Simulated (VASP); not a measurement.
# HPb8O8F in VASP: a series of runs

HPb8O8F is run at these levels: PBE; tasks: single point.

Program: VASP 6.6.1. These are calculated values, not measurements. Logs are shortened: lines on timing, memory, paths and dates and some standing lists are left out, and cuts for length are marked.

## Step 1: The cell of the first run

The cell holds a slab with vacuum, 18 atoms: a = 5.621 Å, b = 10.044 Å, c = 18.215 Å, α = 90.00°, β = 90.00°, γ = 90.00°.

## Step 2: Single point, PBE

Input file INCAR:

```
SYSTEM = HPb8O8F
PREC = Accurate
ENCUT = 520
EDIFF = 1E-6
ISMEAR = -1
SIGMA = 0.05
LREAL = .FALSE.
LASPH = .TRUE.
NELM = 120
ALGO = Normal
ISIF = 2
LWAVE = .FALSE.
LCHARG = .FALSE.
GGA = PE
NBANDS = 99
GGA_COMPAT = .FALSE.
NELMDL = -8
```

Input file KPOINTS:

```
regular mesh
0
G
  2 1 1
  0 0 0
```

Input file POSCAR:

```
HPb8O8F
1.0
    5.6206500000      0.0000000000      0.0000000000
    0.0000000000     10.0438000000      0.0000000000
    0.0000000000      0.0000000000     18.2154880000
Pb O F H
8 8 1 1
Direct
    0.7499488493      0.3854616779      0.1145124413
    0.2500422549      0.1145383221      0.1145398904
    0.2502023787      0.3686951154      0.2889628870
    0.7498776832      0.1311356260      0.2892867872
    0.7499488493      0.8854019395      0.1145728295
    0.2500600464      0.6146478425      0.1145289108
    0.2501134210      0.8689938071      0.2891166023
    0.7498421001      0.6314243613      0.2890671938
    0.0000000000      0.0000000000      0.0548983371
    0.4999955521      0.0000000000      0.0548983371
    0.5001912590     -0.0005874271      0.2243310747
   -0.0000533746     -0.0004978196      0.2246055664
    0.0000000000      0.5000000000      0.0548983371
    0.4999955521      0.5000000000      0.0548983371
    0.5015256243      0.5017722376      0.2235624980
   -0.0014944891      0.5015830662      0.2238973779
    0.2827430991      0.2244668353      0.4126049217
    0.2580306548      0.3031721062      0.4397466595
```

Potentials or basis: VASP PAW PBE potentials, release 64 (Pb_d, O, F, H).

Launch:

```sh
> cat potpaw_PBE.64/Pb_d/POTCAR potpaw_PBE.64/O/POTCAR potpaw_PBE.64/F/POTCAR potpaw_PBE.64/H/POTCAR > POTCAR
> mpirun -np 1 vasp_std > vasp.out
```

OUTCAR:

```text
SYSTEM = HPb8O8F
   PREC = Accurate
   ENCUT = 520
   EDIFF = 1E-6
   ISMEAR = -1
   LREAL = .FALSE.
   LASPH = .TRUE.
   NELM = 120
   ISIF = 2
   GGA = PE
   NELMDL = -8

 ion  position               nearest neighbor table
   1  0.750  0.385  0.115-  14 2.12  13 2.12  15 2.69  16 2.70   6 3.63   6 3.63   2 3.91   2 3.91
                             8 4.03   4 4.08
   2  0.250  0.115  0.115-  10 2.12   9 2.12  11 2.70  12 2.71   5 3.63   5 3.63   1 3.91   1 3.91
                             7 4.02   3 4.08
   3  0.250  0.369  0.289-  16 2.28  15 2.28  17 2.68   4 3.69   4 3.69   8 3.85   8 3.86   6 4.02
                             2 4.08
   4  0.750  0.131  0.289-  12 2.26  11 2.26   3 3.69   3 3.69   7 3.85   7 3.85   5 4.03   1 4.08

   5  0.750  0.885  0.115-  10 2.12   9 2.12  11 2.70  12 2.70   2 3.63   2 3.63   6 3.91   6 3.91
                             4 4.03   8 4.08
   6  0.250  0.615  0.115-  14 2.12  13 2.12  15 2.69  16 2.69   1 3.63   1 3.63   5 3.91   5 3.91
                             3 4.02   7 4.08
   7  0.250  0.869  0.289-  12 2.25  11 2.25   8 3.69   8 3.69   4 3.85   4 3.85   2 4.02   6 4.08

   8  0.750  0.631  0.289-  16 2.25  15 2.25   7 3.69   7 3.69   3 3.85   3 3.86   1 4.03   5 4.08

   9  0.000  0.000  0.055-   2 2.12   5 2.12
  10  0.500  0.000  0.055-   2 2.12   5 2.12
  11  0.500  0.999  0.224-   7 2.25   4 2.26   5 2.70   2 2.70
  12  1.000  1.000  0.225-   7 2.25   4 2.26   5 2.70   2 2.71
  13  0.000  0.500  0.055-   1 2.12   6 2.12
  14  0.500  0.500  0.055-   1 2.12   6 2.12
  15  0.502  0.502  0.224-   8 2.25   3 2.28   6 2.69   1 2.69
  16  0.999  0.502  0.224-   8 2.25   3 2.28   6 2.69   1 2.70
  17  0.283  0.224  0.413-  18 0.94   3 2.68
  18  0.258  0.303  0.440-  17 0.94

  LATTYP: Found a simple orthorhombic cell.
 ALAT       =     5.6206500000
 B/A-ratio  =     1.7869463496
 C/A-ratio  =     3.2408152082

  Lattice vectors:

 A1 = (   5.6206500000,   0.0000000000,   0.0000000000)
 A2 = (   0.0000000000,  10.0438000000,   0.0000000000)
 A3 = (   0.0000000000,   0.0000000000,  18.2154880000)

Analysis of symmetry for initial positions (statically):
=====================================================================
 Subroutine PRICEL returns:
 Original cell was already a primitive cell.

 Routine SETGRP: Setting up the symmetry group for a
 simple orthorhombic supercell.

 Subroutine GETGRP returns: Found  1 space group operations
 (whereof  1 operations were pure point group operations)
 out of a pool of  8 trial point group operations.

The static configuration has the point symmetry C_1 .

Analysis of symmetry for dynamics (positions and initial velocities):
=====================================================================
 Subroutine PRICEL returns:
 Original cell was already a primitive cell.

 Routine SETGRP: Setting up the symmetry group for a
 simple orthorhombic supercell.

 Subroutine GETGRP returns: Found  1 space group operations
 (whereof  1 operations were pure point group operations)
 out of a pool of  8 trial point group operations.

The dynamic configuration has the point symmetry C_1 .

 Subroutine INISYM returns: Found  1 space group operations
 (whereof  1 operations are pure point group operations),
 and found     1 'primitive' translations

----------------------------------------------------------------------------------------

                                     Primitive cell

  volume of cell :    1028.3132

  direct lattice vectors                    reciprocal lattice vectors
     5.620650000  0.000000000  0.000000000     0.177915366  0.000000000  0.000000000
     0.000000000 10.043800000  0.000000000     0.000000000  0.099563910  0.000000000
     0.000000000  0.000000000 18.215488000     0.000000000  0.000000000  0.054898337

  length of vectors
     5.620650000 10.043800000 18.215488000     0.177915366  0.099563910  0.054898337

  position of ions in fractional coordinates (direct lattice)
     0.749948849  0.385461678  0.114512441
     0.250042255  0.114538322  0.114539890
     0.250202379  0.368695115  0.288962887
     0.749877683  0.131135626  0.289286787
     0.749948849  0.885401939  0.114572829
     0.250060046  0.614647842  0.114528911
[... 10 lines left out ...]
     0.282743099  0.224466835  0.412604922
     0.258030655  0.303172106  0.439746660

  ion indices of the primitive-cell ions
   primitive index   ion index
                 1           1
                 2           2
                 3           3
                 4           4
                 5           5
                 6           6
[... 10 lines left out ...]
                17          17
                18          18

----------------------------------------------------------------------------------------

 KPOINTS: regular mesh

Automatic generation of k-mesh.
 Grid dimensions read from file:
 generate k-points for:    2    1    1

 Generating k-lattice:

[... 34 lines left out ...]
   LSORBIT =      F    spin-orbit coupling
   LASPH  =      T    aspherical Exc in radial PAW
   ENCUT  =  520.0 eV  38.22 Ry    6.18 a.u.  10.45 18.67 33.87*2*pi/ulx,y,z
   NELM   =    120;   NELMIN=  2; NELMDL= -8     # of ELM steps
   EDIFF  = 0.1E-05   stopping-criterion for ELM
   LREAL  =      F    real-space projection
   EDIFFG = 0.1E-04   stopping-criterion for IOM
   NSW    =      0    number of steps for IOM
   IBRION =     -1    ionic relax: 0-MD 1-quasi-New 2-CG
   NFREE  =      0    steps in history (QN), initial steepest desc. (CG)
   ISIF   =      2    stress and relaxation
   ISYM   =      2    0-nonsym 1-usesym 2-fastsym
   POTIM  = 0.5000    time-step for ionic-motion
   TEBEG  =    0.0;   TEEND  =   0.0 temperature during run
   PSTRESS=    0.0 pullay stress
   NELECT =     168.0000    total number of electrons
   NUPDOWN=      -1.0000    fix difference up-down
   EMIN   =  10.00;   EMAX   =-10.00  energy-range for DOS
   EFERMI =   0.00;   METHOD = LEGACY
   ISMEAR =    -1;   SIGMA  =   0.05  broadening in eV -4-tet -1-fermi 0-gaus
   EFERMI_NEDOS =   21; number of points for ismear=-14 and -15
   IALGO  =     38    algorithm
   IMIX   =      4    mixing-type and parameters
     AMIX     =   0.40;   BMIX     =  1.00
     AMIX_MAG =   1.60;   BMIX_MAG =  1.00
  volume/ion in A,a.u.               =      57.13       385.52
  Fermi-wavevector in a.u.,A,eV,Ry     =   0.894958  1.691226 10.897591  0.800950
  Thomas-Fermi vector in A             =   2.017229
   LORBIT       =      0    0 simple, 1 ext, 2 COOP (PROOUT), +10 PAW based schemes
   GGA     = PE    functional components
   LHFCALC =     F    Hartree Fock is set to
   AEXX    =    0.0000 exact exchange contribution
   IVDW    =     0    specifies the selected vdW correction
   LEPSILON=     F    determine dielectric tensor
   LRPA    =     F    only Hartree local field effects (RPA)
 non-spin polarized calculation
  energy-cutoff  :      520.00
  volume of cell :     1028.31
 maximum number of plane-waves:     27759
 NGX is ok and might be reduce to    42
   NGX = 21   NGY = 37   NGZ = 67

 number of electron     167.9999970 magnetization

 Free energy of the ion-electron system (eV)
  ---------------------------------------------------
  ext. energy  EPLUGINS =         0.00000000
  ---------------------------------------------------
  free energy    TOTEN  =       -84.59501369 eV

  energy without entropy =      -84.51155731  energy(sigma->0) =      -84.55328550

 E-fermi :  -1.6611     XC(G=0):  -4.1303

 val. band max:       -1.6674808519   @ k =   0.0000   0.0000   0.0000
 cond. band min:      -1.1309028450   @ k =   0.0000   0.0000   0.0000
 fundamental gap:      0.5365780070
 Fermi energy:        -1.6611180635

 k-point     1 :       0.0000    0.0000    0.0000
  band No.  band energies     occupation
      1     -28.9273      2.00000
      2     -19.9704      2.00000
      3     -19.9643      2.00000
      4     -19.8277      2.00000
      5     -19.8155      2.00000
      6     -19.0958      2.00000
[... 88 lines left out ...]
     95       1.6394      0.00000
     96       2.2145      0.00000

 k-point     2 :       0.5000    0.0000    0.0000
  band No.  band energies     occupation
      1     -28.9272      2.00000
      2     -19.9705      2.00000
      3     -19.9629      2.00000
      4     -19.8253      2.00000
      5     -19.8145      2.00000
      6     -19.0655      2.00000
[... 88 lines left out ...]
     95       2.3213      0.00000
     96       2.3558      0.00000
 [bands above 96 left out]

------------------------ aborting loop because EDIFF is reached ----------------------------------------

  FORCE on cell =-STRESS in cart. coord.  units (eV):
  Direction    XX          YY          ZZ          XY          YZ          ZX
  --------------------------------------------------------------------------------------
  -------------------------------------------------------------------------------------
  Total        6.8838418     -3.6082905     -6.8664183     -0.1811819     -1.2511741      0.1297991
  in kB       10.7254631     -5.6219460    -10.6983163     -0.2822928     -1.9494088      0.2022353
  external PRESSURE =      -1.8649331 kB  Pullay stress =       0.0000000 kB

 VOLUME and BASIS-vectors are now :
 -----------------------------------------------------------------------------
  energy-cutoff  :      520.00
  volume of cell :     1028.31
      direct lattice vectors                 reciprocal lattice vectors
     5.620650000  0.000000000  0.000000000     0.177915366  0.000000000  0.000000000
     0.000000000 10.043800000  0.000000000     0.000000000  0.099563910  0.000000000
     0.000000000  0.000000000 18.215488000     0.000000000  0.000000000  0.054898337

 POSITION                                       TOTAL-FORCE (eV/Angst)
 -----------------------------------------------------------------------------------
      4.21520      3.87150      2.08590         0.007150     -0.745627      0.432754
      1.40540      1.15040      2.08640        -0.004579      0.783354      0.332811
      1.40630      3.70310      5.26360        -0.048535      1.654723     -2.221817
      4.21480      1.31710      5.26950         0.008743     -1.210688     -1.530852
      4.21520      8.89280      2.08700         0.004804     -0.818341      0.328930
      1.40550      6.17340      2.08620        -0.008227      0.802724      0.412190
[... 10 lines left out ...]
      1.58920      2.25450      7.51580         0.088531     -0.687449      0.553875
      1.45030      3.04500      8.01020        -0.038085      0.187436      0.294343
 -----------------------------------------------------------------------------------
    total drift:                               -0.002206      0.000057      0.002265

  FREE ENERGIE OF THE ION-ELECTRON SYSTEM (eV)
  ---------------------------------------------------
  free  energy   TOTEN  =       -84.5950136935 eV

  energy  without entropy=      -84.5115573098  energy(sigma->0) =      -84.55328550
```

It took 18 min on 1 thread of Intel Xeon Platinum 8259CL at 2.50GHz (Skylake/Cascade Lake), shared host; peak memory 1 GiB.

What came out:

```
Free energy            : -84.5950 eV
Largest force          : 2.771 eV/Å
Band gap on the k mesh : zero (filled and empty bands touch)
```

Forces on the atoms (eV/Å):
```
Pb   0.007 -0.746  0.433
Pb  -0.005  0.783  0.333
Pb  -0.049  1.655 -2.222
Pb   0.009 -1.211 -1.531
Pb   0.005 -0.818  0.329
Pb  -0.008  0.803  0.412
Pb   0.000  1.206 -1.506
Pb   0.011 -1.293 -1.531
O   -0.002  0.011 -0.133
O    0.001  0.012 -0.139
O    0.004  0.015  1.318
O    0.000  0.011  1.303
O    0.005 -0.011 -0.168
O   -0.004 -0.012 -0.174
O   -0.003  0.031  1.230
O   -0.023  0.063  1.196
F    0.089 -0.687  0.554
H   -0.038  0.187  0.294
```

Levels at points of the mesh, in eV from the Fermi level:
| k point | band 80 | band 81 | band 82 | band 83 | band 84 | band 85 | band 86 | band 87 | band 88 | band 89 |
| --- | --- | --- | --- | --- | --- | --- | --- | --- | --- | --- |
| (0.00, 0.00, 0.00) | -0.74 | -0.48 | -0.31 | -0.13 | -0.01 | -0.01 | 0.53 | 0.90 | 0.99 | 1.97 |
| (0.50, 0.00, 0.00) | -1.07 | -0.72 | -0.72 | -0.32 | -0.32 | 0.59 | 0.64 | 0.73 | 0.74 | 2.03 |

Caveat: the k points lie up to 0.63 Å⁻¹ apart; there is no dipole correction, which matters where the two faces differ; spin-orbit coupling is left out, which moves the levels of the heavy elements.

## Step 3: Single point, PBE

Edit INCAR of step 2 so:

```diff
@@ -12,4 +12,6 @@
 LWAVE = .FALSE.
-LCHARG = .FALSE.
+LCHARG = .TRUE.
 GGA = PE
+LELF = .TRUE.
+LVHAR = .TRUE.
 NBANDS = 99
```

KPOINTS is that of step 2.

Input file POSCAR:

```
HPb8O8F
1.0
    5.6206500000      0.0000000000      0.0000000000
    0.0000000000     10.0438000000      0.0000000000
    0.0000000000      0.0000000000     18.2154880000
Pb O F H
8 8 1 1
Direct
    0.7501979308      0.3709850853      0.0957591693
    0.2499355057      0.1299607718      0.0949137349
    0.2457722861      0.3624624146      0.2781259552
    0.7531513259      0.1456819132      0.2849937372
    0.7500911816      0.8696310161      0.0948972654
    0.2496864242      0.6302495072      0.0954242895
    0.2511809132      0.8546068221      0.2867340145
    0.7496463932      0.6458810410      0.2864430533
    0.0000000000      0.0000000000      0.0548983371
    0.4999955521      0.0000000000      0.0548983371
    0.5027710318     -0.0011648977      0.2793831271
   -0.0040742619     -0.0032059579      0.2803438480
    0.0000000000      0.5000000000      0.0548983371
    0.4999955521      0.5000000000      0.0548983371
    0.4980562746      0.5046595910      0.2732784321
    0.0062448293      0.5113801549      0.2671353082
    0.5465204202      0.1301698560      0.4281686003
    0.5891667334      0.0545709791      0.4556452180
```

Potentials or basis: VASP PAW PBE potentials, release 64 (Pb_d, O, F, H).

Launch:

```sh
> cat potpaw_PBE.64/Pb_d/POTCAR potpaw_PBE.64/O/POTCAR potpaw_PBE.64/F/POTCAR potpaw_PBE.64/H/POTCAR > POTCAR
> mpirun -np 1 vasp_std > vasp.out
```

Run time: 13 min. Hardware: 1 thread of Intel Xeon Platinum 8259CL at 2.50GHz (Skylake/Cascade Lake), shared host; peak memory 1 GiB.

It converged, with:

- Free energy: -84.3008 eV
- Largest force: 1.903 eV/Å
- Band gap on the k mesh: 0.97 eV

Forces on the atoms (eV/Å):
```
Pb  -0.005 -0.438  0.450
Pb   0.021  0.470  0.432
Pb  -0.039 -1.677  0.324
Pb  -0.238  1.177  0.063
Pb  -0.016 -0.434  0.431
Pb  -0.006  0.394  0.406
Pb   0.088 -1.129  0.194
Pb  -0.174  1.764  0.691
O   -0.020 -0.017 -0.276
O    0.022 -0.020 -0.275
O   -0.004  0.017 -0.487
O    0.074 -0.091 -0.297
O    0.047  0.032 -0.313
O   -0.046  0.033 -0.267
O    0.133 -0.080 -0.489
O    0.152 -0.074 -0.830
F    0.026  0.082  0.280
H   -0.014 -0.009 -0.037
```

Levels at points of the mesh, in eV from the valence-band top:
| k point | band 81 | band 82 | band 83 | band 84 | band 85 | band 86 | band 87 | band 88 |
| --- | --- | --- | --- | --- | --- | --- | --- | --- |
| (0.00, 0.00, 0.00) | -0.54 | -0.26 | -0.06 | 0.00 | 0.97 | 1.35 | 1.76 | 2.23 |
| (0.50, 0.00, 0.00) | -1.09 | -1.08 | -0.65 | -0.65 | 1.73 | 1.78 | 1.86 | 2.02 |

Caveat: the k points lie up to 0.63 Å⁻¹ apart; there is no dipole correction, which matters where the two faces differ; spin-orbit coupling is left out, which moves the levels of the heavy elements.

## Step 4: Single point, PBE

Input file INCAR:

```
SYSTEM = HPb8O8F
  PREC = Accurate
  ENCUT = 520
  EDIFF = 1E-6
  ISMEAR = -1
  SIGMA = 0.05
  LREAL = .FALSE.
  LASPH = .TRUE.
  NELM = 120
  ALGO = Normal
  ISIF = 2
  LWAVE = .FALSE.
  LCHARG = .FALSE.
  GGA = PE
  NBANDS = 99
  GGA_COMPAT = .FALSE.
  NELMDL = -8
```

KPOINTS is that of step 3.

Input file POSCAR:

```
HPb8O8F
1.0
    5.6206500000      0.0000000000      0.0000000000
    0.0000000000     10.0438000000      0.0000000000
    0.0000000000      0.0000000000     18.2154880000
Pb O F H
8 8 1 1
Direct
    0.7513010061      0.3515601665      0.0858555093
    0.2507183333      0.1517752245      0.0829458975
    0.2370188501      0.3522272447      0.2657793192
    0.7558378479      0.1615324877      0.2781259552
    0.7497709340      0.8479260838      0.0830227551
    0.2467686122      0.6506103268      0.0850100749
    0.2549883021      0.8384675123      0.2850541254
    0.7514967130      0.6666500727      0.2869536078
    0.0000000000      0.0000000000      0.0548983371
    0.4999955521      0.0000000000      0.0548983371
    0.4926298560      0.0096278301      0.2790647168
    0.0015478637     -0.0092196181      0.2962698556
    0.0000000000      0.5000000000      0.0548983371
    0.4999955521      0.5000000000      0.0548983371
    0.5470897494      0.4741233398      0.2791031456
    0.0264382233      0.5475616798      0.2236997439
    0.7854251732      0.0009159880      0.4999481760
    0.6389652442     -0.0053167128      0.5241254036
```

Launch:

```sh
> cat potpaw_PBE.64/Pb_d/POTCAR potpaw_PBE.64/O/POTCAR potpaw_PBE.64/F/POTCAR potpaw_PBE.64/H/POTCAR > POTCAR
> mpirun -np 1 vasp_std > vasp.out
```

It took 15 min on 1 thread of Intel Xeon Platinum 8259CL at 2.50GHz (Skylake/Cascade Lake), shared host; peak memory 1 GiB.

Results (log left out):

```yaml
Free_energy: -83.4048 eV
Largest_force: 2.525 eV/Å
Band_gap_on_the_k_mesh: 0.20 eV
```

Forces in eV/Å, atoms in the order of the input:
```
Pb   0.025  1.744  0.095
Pb   0.034 -1.736 -0.100
Pb   0.057  2.474 -0.504
Pb  -0.055 -2.249  0.242
Pb  -0.015  1.657 -0.072
Pb  -0.214 -1.625  0.351
Pb   0.213  1.883  0.019
Pb   0.307 -2.369 -0.798
O    0.027  0.071  0.223
O   -0.003  0.014  0.152
O    0.095  0.125 -0.312
O   -0.364  0.167 -0.185
O   -0.061 -0.176 -0.312
O    0.021 -0.085  0.154
O   -0.108 -0.021  0.250
O    0.050  0.118  0.785
F    0.134  0.007 -0.060
H   -0.141  0.002  0.071
```

Levels at points of the mesh, in eV from the valence-band top:
```csv
k point,band 80,band 81,band 82,band 83,band 84,band 85,band 86,band 87,band 88,band 89
"(0.00, 0.00, 0.00)",-1.00,-0.74,-0.36,-0.05,0.00,0.20,0.40,0.67,1.61,1.72
"(0.50, 0.00, 0.00)",-1.13,-1.11,-1.05,-0.88,-0.85,0.63,0.88,1.21,1.38,1.98
```

Caveat: the k points lie up to 0.63 Å⁻¹ apart; there is no dipole correction, which matters where the two faces differ; spin-orbit coupling is left out, which moves the levels of the heavy elements.

## Step 5: The runs side by side

| cell | gap on the mesh (eV) | largest force (eV/Å) |
| --- | --- | --- |
| as given, atomic positions A | none | 2.77 |
| as given, atomic positions B | 0.97 | 1.90 |
| as given, atomic positions C | 0.20 | 2.53 |

Alike in all rows: task single point; level PBE; potentials or basis VASP PAW PBE potentials, release 64 (Pb_d, O, F, H); no spin polarisation; k mesh 2 × 1 × 1; cutoff (eV) 520; smearing fermi-dirac 0.05 eV.

Caveats: all runs use coarse meshes; there is no dipole correction, which matters where the two faces differ; spin-orbit coupling is left out, which moves the levels of the heavy elements.

Total energies depend on the potentials used, so only differences within one code and one set of settings carry meaning.

The gap in the log of VASP goes by the Fermi energy; the results here count the filled bands.